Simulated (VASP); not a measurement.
Calculation: RPBE GGA, VASP's PBE PAW potentials (set 64) (plane waves; VASP). For the first row: Numerical set-up: 520 eV cut-off, 11×11×11 Γ-centred mesh, first-order Methfessel-Paxton smearing of 0.10 eV, potentials Ca_sv.

```json
[
 {"system": "Ca (fcc)", "energy (eV/atom)": "-1.7442"},
 {"system": "Ca atom", "energy (eV/atom)": "-0.0299"}
]
```

The atom is in its closed-shell singlet state, in a large box without symmetry; no zero-point energy is added.

The references average (1×(-0.0299))/1 = -0.0299 eV, so the cohesive energy is -0.0299 − (-1.7442) = 1.714 eV/atom. Measured: 1.860 eV/atom at 0 K (as given by Subrata Jana et al., The Journal of Chemical Physics (2018), arXiv:1807.00350; finite-temperature (and zero-point) corrections as in the cited sets).

The compound is Ca in the fcc structure.
